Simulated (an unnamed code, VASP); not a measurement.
# Cross-check of SiC (Moissanite 3C) between VASP and the unnamed code, part 2 of 2

Aim: how closely do two programs agree when they are given the same cell, functional and k mesh? The structure shown comes from an earlier run, which isn't shown and may have moved the atoms alone. Other levels of theory on this material are compared in a session of their own.

VASP 6.6.1 and the unnamed code.

So far: The structure; the unnamed code: elastic constants, PBEsol.

### Step 3. VASP: elastic constants, PBEsol

Level of this step: PBEsol; plane waves and PAW (Si, C) (VASP).

The same cell, functional, mesh and smearing now go to VASP, with its own data sets.

Lines of VASP's logs that name or quote its potential files are left out.

INCAR

```
SYSTEM = SiC
PREC = Accurate
ENCUT = 600
EDIFF = 1E-08
NELM = 120
ISMEAR = 0
SIGMA = 0.02
LREAL = .FALSE.
ALGO = Normal
GGA = PS
NBANDS = 10
LORBIT = 11
LWAVE = .FALSE.
LCHARG = .FALSE.
ISIF = 3
IBRION = 6
NFREE = 2
POTIM = 0.015
NSW = 1
LASPH = .TRUE.
GGA_COMPAT = .FALSE.
EFERMI = MIDGAP
KPAR = 2
```

POSCAR

```
SiC
1.0
    0.0000000000      2.1784203150      2.1784203150
    2.1784203150      0.0000000000      2.1784203150
    2.1784203150      2.1784203150      0.0000000000
Si C
1 1
Direct
    0.0000000000      0.0000000000      0.0000000000
    0.2500000000      0.2500000000      0.2500000000
```

KPOINTS

```
Automatic mesh
0
Gamma
10 10 10
0 0 0
```

The projector-augmented-wave data sets are Si and C (PBE family, release 64).

Launch:

```
mpirun -np 2 vasp_std
```

Numbers of over 12 decimals in the logs are rounded to 6 here.

What it wrote:

```text
[banner, memory and clock lines left out]
running    2 mpi-ranks, on    1 nodes
 distrk:  each k-point on    1 cores,    2 groups
 distr:  one band on    1 cores,    1 groups

 POSCAR found type information on POSCAR SiC
 POSCAR found :  2 types and       2 ions
|                                                                             |
|               ----> ADVICE to this user running VASP <----                  |
|                                                                             |
|     You enforced a specific xc type in the INCAR file but a different       |
|     [... a line on the potential file left out ...]
|     I HOPE YOU KNOW WHAT YOU ARE DOING!                                     |
|                                                                             |

 LDA part: xc-table for (Slater+PW92), standard interpolation
 POSCAR, INCAR and KPOINTS ok, starting setup
 FFT: planning ... GRIDC
 FFT: planning ... GRID_SOFT
 FFT: planning ... GRID
 WAVECAR not read
 entering main loop
       N       E                     dE             d eps       ncg     rms          rms(c)
DAV:   1     0.481078524964E+01    0.48108E+01   -0.43736E+03   964   0.763E+02
DAV:   2    -0.169662147892E+02   -0.21777E+02   -0.20546E+02  1242   0.119E+02
DAV:   3    -0.177119136913E+02   -0.74570E+00   -0.74382E+00  1090   0.189E+01
DAV:   4    -0.177150931113E+02   -0.31794E-02   -0.31791E-02  1114   0.147E+00
DAV:   5    -0.177151069657E+02   -0.13854E-04   -0.13854E-04  1070   0.885E-02    0.874E+00
DAV:   6    -0.159968318480E+02    0.17183E+01   -0.62736E+00   980   0.120E+01    0.391E+00
DAV:   7    -0.159306213451E+02    0.66211E-01   -0.36236E-01  1112   0.368E+00    0.176E+00
DAV:   8    -0.159162126190E+02    0.14409E-01   -0.21271E-02   980   0.100E+00    0.160E-01
DAV:   9    -0.159160439382E+02    0.16868E-03   -0.15207E-03  1146   0.221E-01    0.110E-01
DAV:  10    -0.159160878401E+02   -0.43902E-04   -0.11002E-04  1020   0.719E-02    0.234E-02
DAV:  11    -0.159160880324E+02   -0.19232E-06   -0.11418E-05  1076   0.201E-02    0.503E-03
DAV:  12    -0.159160882769E+02   -0.24445E-06   -0.54051E-07  1012   0.501E-03    0.545E-04
DAV:  13    -0.159160883082E+02   -0.31261E-07   -0.16102E-08   968   0.948E-04    0.797E-04
DAV:  14    -0.159160883104E+02   -0.22804E-08   -0.25792E-09   486   0.333E-04
   1 F= -.15916088E+02 E0= -.15916088E+02  d E =0.000000E+00
[... from here on, the cycles between the ionic steps are left out ...]
   2 F= -.15910873E+02 E0= -.15910873E+02  d E =0.000000E+00
   3 F= -.15909993E+02 E0= -.15909993E+02  d E =0.000000E+00
   8 F= -.15912109E+02 E0= -.15912109E+02  d E =0.000000E+00
   9 F= -.15912109E+02 E0= -.15912109E+02  d E =0.000000E+00
  10 F= -.15912109E+02 E0= -.15912109E+02  d E =0.000000E+00
  11 F= -.15912109E+02 E0= -.15912109E+02  d E =0.000000E+00
  12 F= -.15912109E+02 E0= -.15912109E+02  d E =0.000000E+00
  13 F= -.15912109E+02 E0= -.15912109E+02  d E =0.000000E+00
  14 F= -.15913929E+02 E0= -.15913929E+02  d E =0.000000E+00
  15 F= -.15913929E+02 E0= -.15913929E+02  d E =0.000000E+00
  16 F= -.15913929E+02 E0= -.15913929E+02  d E =0.000000E+00
 Finite differences progress:
  Degree of freedom:   8/  8
  Displacement:        1/  2
  Total:              15/ 16
 bond charge predicted
       N       E                     dE             d eps       ncg     rms          rms(c)
DAV:   1    -0.159164559909E+02   -0.25271E-02   -0.14261E+00  3444   0.852E+00    0.325E-01
DAV:   2    -0.159146635195E+02    0.17925E-02   -0.11067E-02  3856   0.834E-01    0.140E-01
DAV:   3    -0.159139178283E+02    0.74569E-03   -0.26024E-03  3948   0.339E-01    0.262E-02
DAV:   4    -0.159139301006E+02   -0.12272E-04   -0.15031E-04  3810   0.991E-02    0.165E-02
DAV:   5    -0.159139288528E+02    0.12477E-05   -0.28580E-06  3992   0.128E-02    0.245E-03
DAV:   6    -0.159139288557E+02   -0.28231E-08   -0.14415E-07  3868   0.287E-03    0.687E-04
DAV:   7    -0.159139288544E+02    0.13156E-08   -0.57429E-09  2104   0.568E-04
  17 F= -.15913929E+02 E0= -.15913929E+02  d E =0.000000E+00
 Finite differences progress:
  Degree of freedom:   8/  8
  Displacement:        2/  2
  Total:              16/ 16
```

Parts of OUTCAR (step 3):

```text
ion  position               nearest neighbor table
   1  0.000  0.000  0.000-   2 1.89   2 1.89   2 1.89   2 1.89
   2  0.250  0.250  0.250-   1 1.89   1 1.89   1 1.89   1 1.89

  LATTYP: Found a face centered cubic cell.
 ALAT       =     4.3568406300

 Subroutine GETGRP returns: Found 24 space group operations
 (whereof 24 operations were pure point group operations)

The static configuration has the point symmetry T_d .

 Found     47 irreducible k-points:

   k-points           NKPTS =     47   k-points in BZ     NKDIM =     47   number of bands    NBANDS=     10

   dimension x,y,z NGX =    28 NGY =   28 NGZ =   28
   dimension x,y,z NGXF=    56 NGYF=   56 NGZF=   56

   ENCUT  =  600.0 eV  44.10 Ry    6.64 a.u.   6.15  6.15  6.15*2*pi/ulx,y,z

   NELECT =       8.0000    total number of electrons

 k-points in reciprocal lattice and weights: Automatic mesh
   0.00000000  0.00000000  0.00000000       0.001
   0.10000000  0.00000000  0.00000000       0.008
   0.20000000  0.00000000  0.00000000       0.008
   0.30000000  0.00000000  0.00000000       0.008
   0.40000000  0.00000000  0.00000000       0.008
   0.50000000  0.00000000  0.00000000       0.004
   0.10000000  0.10000000  0.00000000       0.006
   0.20000000  0.10000000  0.00000000       0.024
   0.30000000  0.10000000  0.00000000       0.024
[...]
-0.30000000  0.40000000  0.20000000       0.024
  -0.30000000  0.50000000  0.20000000       0.012

 average (electrostatic) potential at core
       1 -80.1056       2 -44.9469

 E-fermi :   8.7164

 k-point     1 :       0.0000    0.0000    0.0000
  band No.  band energies     occupation
      1      -7.3656      2.00000
      2       7.9932      2.00000
      3       8.0654      2.00000
      4       8.1351      2.00000
      5      14.2600      0.00000
      6      15.2850      0.00000
      7      15.3133      0.00000
      8      15.3435      0.00000
      9      22.5260      0.00000
    ...

 k-point     2 :       0.1000    0.0000    0.0000
  band No.  band energies     occupation
      1      -7.1691      2.00000
      2       7.0098      2.00000
      3       7.9068      2.00000
      4       7.9984      2.00000
      5      14.5058      0.00000
      6      15.5295      0.00000
      7      15.5587      0.00000
      8      15.6279      0.00000
      9      21.5339      0.00000
    ...

 k-point     3 :       0.2000    0.0000    0.0000
  band No.  band energies     occupation
      1      -6.5881      2.00000
      2       4.8900      2.00000
      3       7.5949      2.00000
      4       7.6861      2.00000
      5      14.2109      0.00000
      6      15.8828      0.00000
      7      15.9633      0.00000
      8      16.7863      0.00000
      9      20.8382      0.00000
    ...

  Total        0.0277413      0.0331900      0.0331900      0.0000000      0.1290458      0.0000000
  in kB        2.1497194      2.5719522      2.5719522      0.0000000      9.9999885      0.0000000
  external PRESSURE =       2.4312079 kB  Pullay stress =       0.0000000 kB

  energy-cutoff  :      600.00
  volume of cell :       20.68
      direct lattice vectors                 reciprocal lattice vectors
     0.000000000  2.178420315  2.178420315    -0.229524117  0.229524117  0.229524117
     2.178420315  0.000000000  2.178420315     0.229524117 -0.229524117  0.229524117
     2.178420315  2.178420315  0.000000000     0.229524117  0.229524117 -0.229524117

 POSITION                                       TOTAL-FORCE (eV/Angst)
 -----------------------------------------------------------------------------------
      0.00000      0.00000      0.00000        -0.287891      0.000000      0.000000
      1.07421      1.08921      1.08921         0.287891      0.000000      0.000000
 -----------------------------------------------------------------------------------
    total drift:                               -0.000010      0.000000      0.000000

  FREE ENERGIE OF THE ION-ELECTRON SYSTEM (eV)
  ---------------------------------------------------
  free  energy   TOTEN  =       -15.9139288544 eV

  energy  without entropy=      -15.9139288544  energy(sigma->0) =      -15.91392885

  SYMMETRIZED ELASTIC MODULI (kBar)
 Direction    XX          YY          ZZ          XY          YZ          ZX
 --------------------------------------------------------------------------------
 XX        3892.0981   1374.5682   1374.5682     -0.0000     -0.0000      0.0000
 YY        1374.5682   3892.0981   1374.5682      0.0000     -0.0000      0.0000
 ZZ        1374.5682   1374.5682   3892.0981      0.0000     -0.0000     -0.0000
 XY          -0.0000      0.0000      0.0000   2741.3520      0.0000      0.0000
 YZ          -0.0000     -0.0000     -0.0000      0.0000   2741.3520      0.0000
 ZX           0.0000      0.0000     -0.0000      0.0000      0.0000   2741.3520
 --------------------------------------------------------------------------------

 Eigenvectors and eigenvalues of the dynamical matrix
 ----------------------------------------------------

   1 f  =   23.612678 THz   148.362831 2PiTHz  787.634157 cm-1    97.654146 meV
             X         Y         Z           dx          dy          dz
      0.000000  0.000000  0.000000    -0.000000   -0.547329   -0.000000
      1.089210  1.089210  1.089210     0.000000    0.836918   -0.000000

   2 f  =   23.612678 THz   148.362831 2PiTHz  787.634157 cm-1    97.654146 meV
             X         Y         Z           dx          dy          dz
      0.000000  0.000000  0.000000     0.000000    0.000000   -0.547329
      1.089210  1.089210  1.089210     0.000000    0.000000    0.836918

   3 f  =   23.612678 THz   148.362831 2PiTHz  787.634157 cm-1    97.654146 meV
             X         Y         Z           dx          dy          dz
      0.000000  0.000000  0.000000     0.547329   -0.000000   -0.000000
      1.089210  1.089210  1.089210    -0.836918    0.000000   -0.000000

   4 f/i=    0.000329 THz     0.002066 2PiTHz    0.010969 cm-1     0.001360 meV
             X         Y         Z           dx          dy          dz
      0.000000  0.000000  0.000000     0.283764    0.126313   -0.777145
      1.089210  1.089210  1.089210     0.185577    0.082607   -0.508238

   5 f/i=    0.000329 THz     0.002066 2PiTHz    0.010969 cm-1     0.001360 meV
             X         Y         Z           dx          dy          dz
      0.000000  0.000000  0.000000     0.786776   -0.014144    0.284982
      1.089210  1.089210  1.089210     0.514537   -0.009250    0.186373

   6 f/i=    0.000329 THz     0.002066 2PiTHz    0.010969 cm-1     0.001360 meV
             X         Y         Z           dx          dy          dz
      0.000000  0.000000  0.000000    -0.029878    0.827210    0.123541
      1.089210  1.089210  1.089210    -0.019539    0.540980    0.080794

 ELASTIC MODULI CONTR FROM IONIC RELAXATION (kBar)
 Direction    XX          YY          ZZ          XY          YZ          ZX
 --------------------------------------------------------------------------------
 XX          -0.0000     -0.0000     -0.0000     -0.0000     -0.0000     -0.0000
 YY          -0.0000     -0.0000     -0.0000     -0.0000     -0.0000     -0.0000
 ZZ          -0.0000     -0.0000     -0.0000     -0.0000     -0.0000     -0.0000
 XY          -0.0000     -0.0000     -0.0000   -298.6665      0.0000      0.0000
 YZ          -0.0000     -0.0000     -0.0000      0.0000   -298.6665      0.0000
 ZX          -0.0000     -0.0000     -0.0000      0.0000      0.0000   -298.6665
 --------------------------------------------------------------------------------

 TOTAL ELASTIC MODULI (kBar)
 Direction    XX          YY          ZZ          XY          YZ          ZX
 --------------------------------------------------------------------------------
 XX        3892.0981   1374.5682   1374.5682     -0.0000     -0.0000     -0.0000
 YY        1374.5682   3892.0981   1374.5682     -0.0000     -0.0000      0.0000
 ZZ        1374.5682   1374.5682   3892.0981     -0.0000     -0.0000     -0.0000
 XY          -0.0000     -0.0000     -0.0000   2442.6854      0.0000      0.0000
 YZ          -0.0000     -0.0000     -0.0000      0.0000   2442.6854      0.0000
 ZX          -0.0000      0.0000     -0.0000      0.0000      0.0000   2442.6854
 --------------------------------------------------------------------------------

 total charge
# of ion       s       p       d       tot
------------------------------------------
    1        0.709   0.973   0.000   1.683
    2        0.831   1.701   0.000   2.532
--------------------------------------------------
tot          1.541   2.674   0.000   4.215

[... 3 further parts left out ...]
```

CONTCAR:

```
SiC
   1.00000000000000
     0.0000000000000000    2.1784203149999999    2.1784203149999999
     2.1784203149999999    0.0000000000000000    2.1784203149999999
     2.1784203149999999    2.1784203149999999    0.0000000000000000
  Si              C
     1     1
Direct
     0.0000000000000000    0.0000000000000000    0.0000000000000000
     0.2534428617601282    0.2465571382398718    0.2465571382398718
```

Levels, forces or a CONTCAR printed for this step are those of its last displaced cell, not of the structure at rest.

### Step 4. Differences

Known differences besides the potentials themselves: the cutoff is 420 eV in the unnamed code and 600 eV in VASP; the unnamed code makes its cores anew for this functional, VASP keeps those of its PBE data sets; VASP takes each elastic constant from one size of strain, the unnamed code from those that its log lists. Total energies have different zeros and are not compared.

The two programs side by side:

```tsv
quantity	unnamed code	VASP	difference
C11 (GPa)	389.2	389.2	+0.01 %
C22 (GPa)	389.2	389.2	+0.01 %
C33 (GPa)	389.2	389.2	+0.01 %
C12 (GPa)	137.3	137.5	-0.13 %
C13 (GPa)	137.3	137.5	-0.13 %
C23 (GPa)	137.3	137.5	-0.13 %
C44 (GPa)	242.8	244.3	-0.61 %
C55 (GPa)	242.8	244.3	-0.61 %
C66 (GPa)	242.8	244.3	-0.61 %
```

### Step 5. Outcome

```
difference in C44 (elastic constants, PBEsol) : -0.61 %
```

What this shows: The difference in C44 is -0.61 % (elastic constants, PBEsol), within the 5 % picked in this series as the mark of a large difference. 6 further pairs of this series are not shown here. How closely two codes agree says nothing of how well the functional describes the real material.

[Lines on the potential files, build, host, timing and source positions are cut from VASP's logs without a mark.]

[Logs are printed without paths, hosts, clocks, repeated set-up lines and the standing remarks that a program may print on its own settings, such as how far it seeks lower states.]

[Hosts, paths, dates, database ids (printed as entryN), source tags and the programs' standing remarks are cut or masked in the printed files.]

[VASP runs that did not converge can be left out without a line of their own.]
